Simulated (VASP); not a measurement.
# TePd (P6_3/mmc) in VASP: single point with PBEsol+U

Aim: the single point of TePd with PBEsol+U.

Everything below comes from runs of VASP 6.6.1. Logs are shortened: lines on timing, memory, paths and dates and some standing lists are left out, and cuts for length are marked.

**1. The cell of the first run**

Symmetry: P6_3/mmc, No. 194, hexagonal system. Conventional cell: a = 4.152 Å, b = 4.152 Å, c = 5.672 Å, α = 90.00°, β = 90.00°, γ = 120.00°. Within 3.8 Å of Te (site symmetry -6m2) lie 6 Pd at 2.79 Å and 6 Te at 3.71 Å. Within 3.7 Å of Pd (site symmetry -3m) lie 6 Te at 2.79 Å and 2 Pd at 2.84 Å.

**2. Single point, PBEsol+U, collinear spin**

INCAR reads:

```
SYSTEM = TePd
ALGO = Normal
EDIFF = 1E-7
ENCUT = 520
GGA = PS
ISIF = 2
ISMEAR = 0
ISPIN = 2
LASPH = .TRUE.
LCHARG = .FALSE.
LDAU = .TRUE.
LDAUJ = 0 0
LDAUL = -1 2
LDAUPRINT = 1
LDAUTYPE = 2
LDAUU = 0 3
LMAXMIX = 4
LORBIT = 11
LREAL = .FALSE.
LWAVE = .FALSE.
MAGMOM = 0 0 0 0 2 2 -2 -2
NBANDS = 46
NELM = 150
PREC = Accurate
SIGMA = 0.05
```

KPOINTS reads:

```
k-points
0
G
  5 5 5
  0 0 0
```

POSCAR reads:

```
TePd
1.0
    4.1520974300      0.0000000000      0.0000000000
   -2.0760487100      3.5958218500      5.6718989000
    0.0000000000      0.0000000000     11.3437978000
Te Pd
4 4
Direct
    0.3333333333      0.6666666667      0.7916666667
    0.6666666667      0.3333333333      0.2083333334
    0.3333333333      0.6666666667      0.2916666666
    0.6666666667      0.3333333333      0.7083333334
    0.0000000000      0.0000000000      0.0000000000
    0.0000000000      0.0000000000      0.2500000000
    0.0000000000      0.0000000000      0.5000000000
    0.0000000000      0.0000000000      0.7500000000
```

Potentials or basis: VASP PAW PBE potentials, release 64 (Te, Pd).

Launch:

```console
$ cat potpaw_PBE.64/Te/POTCAR potpaw_PBE.64/Pd/POTCAR > POTCAR
$ mpirun -np 1 vasp_std > vasp.out
```

OUTCAR:

```text
SYSTEM = TePd
   EDIFF = 1E-7
   ENCUT = 520
   GGA = PS
   ISIF = 2
   ISMEAR = 0
   ISPIN = 2
   LASPH = .TRUE.
   LORBIT = 11
   LREAL = .FALSE.
   NELM = 150
   PREC = Accurate

 ion  position               nearest neighbor table
   1  0.333  0.667  0.792-   8 2.79   6 2.79   7 2.79   5 2.79   8 2.79   7 2.79
   2  0.667  0.333  0.208-   7 2.79   5 2.79   6 2.79   8 2.79   7 2.79   6 2.79
   3  0.333  0.667  0.292-   5 2.79   7 2.79   6 2.79   8 2.79   5 2.79   6 2.79
   4  0.667  0.333  0.708-   5 2.79   7 2.79   8 2.79   6 2.79   5 2.79   8 2.79
   5  0.000  0.000  0.000-   3 2.79   4 2.79   2 2.79   1 2.79   4 2.79   3 2.79   6 2.84   8 2.84

   6  0.000  0.000  0.250-   1 2.79   2 2.79   3 2.79   4 2.79   2 2.79   3 2.79   5 2.84   7 2.84

   7  0.000  0.000  0.500-   2 2.79   3 2.79   4 2.79   1 2.79   2 2.79   1 2.79   6 2.84   8 2.84

   8  0.000  0.000  0.750-   1 2.79   4 2.79   3 2.79   2 2.79   1 2.79   4 2.79   5 2.84   7 2.84

  LATTYP: Found a body centered orthorhombic cell.
 ALAT       =     4.1520974300
 B/A-ratio  =     1.7320508059
 C/A-ratio  =     2.7320644545

  Lattice vectors:

 A1 = (   2.0760487200,   3.5958218500,  -5.6718989000)
 A2 = (  -2.0760487200,  -3.5958218500,  -5.6718989000)
 A3 = (  -2.0760487100,   3.5958218500,   5.6718989000)

Analysis of symmetry for initial positions (statically):
=====================================================================
 Subroutine PRICEL returns following result:

  LATTYP: Found a hexagonal cell.
 ALAT       =     4.1520974296
 C/A-ratio  =     1.3660322271
[... 12 lines left out ...]
 Subroutine GETGRP returns: Found  8 space group operations
 (whereof  4 operations were pure point group operations)
 out of a pool of  8 trial point group operations.

The static configuration has the point symmetry C_2h.
 The point group associated with its full space group is D_2h.

Analysis of symmetry for dynamics (positions and initial velocities):
=====================================================================
 Subroutine PRICEL returns following result:

  LATTYP: Found a hexagonal cell.
 ALAT       =     4.1520974296
 C/A-ratio  =     1.3660322271
[... 12 lines left out ...]
 Subroutine GETGRP returns: Found  8 space group operations
 (whereof  4 operations were pure point group operations)
 out of a pool of  8 trial point group operations.

The dynamic configuration has the point symmetry C_2h.
 The point group associated with its full space group is D_2h.

Analysis of structural, dynamic, and magnetic symmetry:
=====================================================================
 Subroutine PRICEL returns following result:

  LATTYP: Found a hexagonal cell.
 ALAT       =     4.1520974296
 C/A-ratio  =     1.3660322271
[... 12 lines left out ...]
 Subroutine GETGRP returns: Found  4 space group operations
 (whereof  2 operations were pure point group operations)
 out of a pool of  8 trial point group operations.

The overall configuration has the point symmetry C_1h.
 The point group associated with its full space group is C_2v.

 Subroutine INISYM returns: Found  4 space group operations
 (whereof  2 operations are pure point group operations),
 and found     2 'primitive' translations

----------------------------------------------------------------------------------------

                                     Primitive cell

  volume of cell :      84.6826

  direct lattice vectors                    reciprocal lattice vectors
    -2.076048720 -3.595821850 -0.000000001     0.000000000 -0.278100540  0.000000000
[... 99 lines left out ...]
   TEBEG  =    0.0;   TEEND  =   0.0 temperature during run
   PSTRESS=    0.0 pullay stress
   NELECT =      64.0000    total number of electrons
   NUPDOWN=      -1.0000    fix difference up-down
   EMIN   =  10.00;   EMAX   =-10.00  energy-range for DOS
   EFERMI =   0.00;   METHOD = LEGACY
   ISMEAR =     0;   SIGMA  =   0.05  broadening in eV -4-tet -1-fermi 0-gaus
   EFERMI_NEDOS =   21; number of points for ismear=-14 and -15
   IALGO  =     38    algorithm
   IMIX   =      4    mixing-type and parameters
     AMIX     =   0.40;   BMIX     =  1.00
     AMIX_MAG =   1.60;   BMIX_MAG =  1.00
  volume/ion in A,a.u.               =      21.17       142.87
  Fermi-wavevector in a.u.,A,eV,Ry     =   1.183569  2.236620 19.059512  1.400835
  Thomas-Fermi vector in A             =   2.319800
   LORBIT       =     11    0 simple, 1 ext, 2 COOP (PROOUT), +10 PAW based schemes
 LDA+U is selected, type is set to LDAUTYPE =  2
   angular momentum for each species LDAUL =    -1    2
   U (eV)           for each species LDAUU =   0.0  3.0
   J (eV)           for each species LDAUJ =   0.0  0.0
   GGA     = PS    functional components
   LHFCALC =     F    Hartree Fock is set to
   AEXX    =    0.0000 exact exchange contribution
   IVDW    =     0    specifies the selected vdW correction
   LEPSILON=     F    determine dielectric tensor
   LRPA    =     F    only Hartree local field effects (RPA)
 spin polarized calculation
 Gauss-broadening in eV      SIGMA  =   0.05
  energy-cutoff  :      520.00
  volume of cell :      169.37
 maximum number of plane-waves:      4619
   NGX = 15   NGY = 27   NGZ = 43

 number of electron      64.0000005 magnetization       0.0000000

atom =   5  type =  2  l = 2

 onsite density matrix

spin component  1
[... 116 lines left out ...]
  o =  0.8513  v =  0.0000  0.0000  0.0000  0.0000  0.0000  0.0000 -0.7427 -0.0029  0.0000 -0.6696      0.0000  0.0000  0.0000  0.0000  0.0000  0.0000  0.0000  0.0000  0.0000  0.0000
  o =  0.8513  v =  0.0000 -0.7427 -0.0029  0.0000 -0.6696  0.0000  0.0000  0.0000  0.0000  0.0000      0.0000  0.0000  0.0000  0.0000  0.0000  0.0000  0.0000  0.0000  0.0000  0.0000
  o =  0.8545  v =  0.0000  0.0000  0.0000  0.0000  0.0000  0.6784  0.0000  0.0000  0.7347  0.0000      0.0000  0.0000  0.0000  0.0000  0.0000  0.0000  0.0000  0.0000  0.0000  0.0000
  o =  0.8545  v =  0.6784  0.0000  0.0000  0.7347  0.0000  0.0000  0.0000  0.0000  0.0000  0.0000      0.0000  0.0000  0.0000  0.0000  0.0000  0.0000  0.0000  0.0000  0.0000  0.0000
  o =  0.9174  v =  0.0000  0.0000  0.0000  0.0000  0.0000  0.0000 -0.0044  1.0000 -0.0000  0.0005      0.0000  0.0000  0.0000  0.0000  0.0000  0.0000  0.0000  0.0000  0.0000  0.0000
  o =  0.9174  v =  0.0000 -0.0044  1.0000 -0.0000  0.0005  0.0000  0.0000  0.0000  0.0000  0.0000      0.0000  0.0000  0.0000  0.0000  0.0000  0.0000  0.0000  0.0000  0.0000  0.0000
  o =  0.9281  v =  0.0000  0.0000  0.0000  0.0000  0.0000  0.0000  0.6696  0.0033 -0.0000 -0.7427      0.0000  0.0000  0.0000  0.0000  0.0000  0.0000  0.0000  0.0000  0.0000  0.0000
  o =  0.9281  v =  0.0000  0.6696  0.0033 -0.0000 -0.7427  0.0000  0.0000  0.0000  0.0000  0.0000      0.0000  0.0000  0.0000  0.0000  0.0000  0.0000  0.0000  0.0000  0.0000  0.0000
  o =  0.9284  v =  0.0000  0.0000  0.0000  0.0000  0.0000  0.7347 -0.0000 -0.0000 -0.6784  0.0000      0.0000  0.0000  0.0000  0.0000  0.0000  0.0000  0.0000  0.0000  0.0000  0.0000
  o =  0.9284  v =  0.7347 -0.0000 -0.0000 -0.6784  0.0000  0.0000  0.0000  0.0000  0.0000  0.0000      0.0000  0.0000  0.0000  0.0000  0.0000  0.0000  0.0000  0.0000  0.0000  0.0000

 number of electron      64.0000005 magnetization      -0.0000000

 Free energy of the ion-electron system (eV)
  ---------------------------------------------------
  ext. energy  EPLUGINS =         0.00000000
  ---------------------------------------------------
  free energy    TOTEN  =       -34.71435135 eV

  energy without entropy =      -34.70435065  energy(sigma->0) =      -34.70935100

 E-fermi :   8.7454     XC(G=0): -11.2540

 val. band max:        8.7404338896   @ k =   0.0000   0.4000   0.2000
 cond. band min:       8.7474352259   @ k =   0.4000   0.2000   0.4000
 fundamental gap:      0.0070013363
 Fermi energy:         8.7454375531

 spin component 1

 k-point     1 :       0.0000    0.0000    0.0000
  band No.  band energies     occupation
      1      -4.5269      1.00000
      2      -2.9281      1.00000
      3      -2.9281      1.00000
      4      -2.1761      1.00000
      5       2.3357      1.00000
      6       2.6444      1.00000
[... 2249 lines left out ...]
     43      15.8425      0.00000
     44      15.9010      0.00000

 [... further k-points ...]

 [bands above 44 left out]

------------------------ aborting loop because EDIFF is reached ----------------------------------------

  FORCE on cell =-STRESS in cart. coord.  units (eV):
  Direction    XX          YY          ZZ          XY          YZ          ZX
  --------------------------------------------------------------------------------------
  -------------------------------------------------------------------------------------
  Total       -3.3056030     -3.7081712     -4.3781188     -0.0000000      0.0000000      0.0000000
  in kB      -31.2706634    -35.0789175    -41.4165522     -0.0000000      0.0000000      0.0000000
  external PRESSURE =     -35.9220444 kB  Pullay stress =       0.0000000 kB

 VOLUME and BASIS-vectors are now :
 -----------------------------------------------------------------------------
  energy-cutoff  :      520.00
  volume of cell :      169.37
      direct lattice vectors                 reciprocal lattice vectors
     4.152097430  0.000000000  0.000000000     0.240842133  0.139050270  0.000000000
    -2.076048710  3.595821850  5.671898900     0.000000000  0.278100540  0.000000000
     0.000000000  0.000000000 11.343797800     0.000000000 -0.139050270  0.088153899

 POSITION                                       TOTAL-FORCE (eV/Angst)
 -----------------------------------------------------------------------------------
      0.00000      2.39721     12.76177        -0.000000     -0.012450     -0.000000
      2.07605      1.19861      4.25392         0.000000      0.012450     -0.000000
      0.00000      2.39721      7.08987        -0.000000     -0.012450     -0.000000
      2.07605      1.19861      9.92582         0.000000      0.012450     -0.000000
      0.00000      0.00000      0.00000        -0.000000     -0.000000      0.000001
      0.00000      0.00000      2.83595        -0.000000     -0.000000     -0.000001
      0.00000      0.00000      5.67190        -0.000000     -0.000000      0.000001
      0.00000      0.00000      8.50785        -0.000000     -0.000000     -0.000001
 -----------------------------------------------------------------------------------
    total drift:                                0.000000      0.000002      0.000001

  FREE ENERGIE OF THE ION-ELECTRON SYSTEM (eV)
  ---------------------------------------------------
  free  energy   TOTEN  =       -34.7143513456 eV

  energy  without entropy=      -34.7043506480  energy(sigma->0) =      -34.70935100

 total charge

# of ion       s       p       d       tot
------------------------------------------
    1        1.403   1.805   0.071   3.279
    2        1.403   1.805   0.071   3.279
    3        1.403   1.805   0.071   3.279
    4        1.403   1.805   0.071   3.279
    5        0.398   0.440   8.907   9.745
    6        0.398   0.440   8.907   9.745
    7        0.398   0.440   8.907   9.745
    8        0.398   0.440   8.907   9.745
--------------------------------------------------
tot          7.204   8.980  35.910  52.094

 magnetization (x)

# of ion       s       p       d       tot
------------------------------------------
    1        0.000  -0.000  -0.000   0.000
    2        0.000   0.000   0.000   0.000
    3       -0.000   0.000   0.000  -0.000
    4        0.000   0.000   0.000   0.000
    5       -0.000   0.000  -0.000  -0.000
    6       -0.000   0.000  -0.000  -0.000
    7        0.000  -0.000   0.000   0.000
    8        0.000  -0.000   0.000   0.000
--------------------------------------------------
tot          0.000   0.000   0.000   0.000
```

Wall time 4.8 min (1 thread of Intel Xeon Platinum 8559C (Emerald Rapids), shared host); peak memory 0.64 GiB.

What came out:

```yaml
Free_energy: -34.7144 eV
Pressure: -3.6 GPa
Largest_force: 0.012 eV/Å
Band_gap_on_the_k_mesh: zero (filled and empty bands overlap)
Net_moment: 0.00 μB per cell
Valence_electrons_inside_the_program's_atomic_spheres: Te 3.28; Pd 9.74
```

Forces in eV/Å, atoms in the order of the input:
```
Te   0.000 -0.012  0.000
Te   0.000  0.012  0.000
Te   0.000 -0.012  0.000
Te   0.000  0.012  0.000
Pd   0.000  0.000  0.000
Pd   0.000  0.000  0.000
Pd   0.000  0.000  0.000
Pd   0.000  0.000  0.000
```

Levels at points of the mesh, in eV from the Fermi level:
Spin up:
```
           k point  band 30  band 31  band 32  band 33  band 34  band 35
(0.00, 0.00, 0.00)    -0.40    -0.40     0.49     0.49     0.68     1.76
```
Spin down:
```tsv
k point	band 30	band 31	band 32	band 33	band 34	band 35
(0.00, 0.00, 0.00)	-0.40	-0.40	0.49	0.49	0.68	1.76
```

Eigenvalues of the final occupation matrices:
```
    site  spin  trace               eigenvalues
site 5 d     1   4.48  0.85 0.85 0.92 0.93 0.93
site 5 d     2   4.48  0.85 0.85 0.92 0.93 0.93
site 6 d     1   4.48  0.85 0.85 0.92 0.93 0.93
site 6 d     2   4.48  0.85 0.85 0.92 0.93 0.93
site 7 d     1   4.48  0.85 0.85 0.92 0.93 0.93
site 7 d     2   4.48  0.85 0.85 0.92 0.93 0.93
site 8 d     1   4.48  0.85 0.85 0.92 0.93 0.93
site 8 d     2   4.48  0.85 0.85 0.92 0.93 0.93
```

Caveat: the cell stands under tension; the PAW data sets were made with another functional, which shifts forces and pressure a little; spin-orbit coupling is left out, which moves the levels of the heavy elements; the U is typed as a test and isn't derived for this compound.
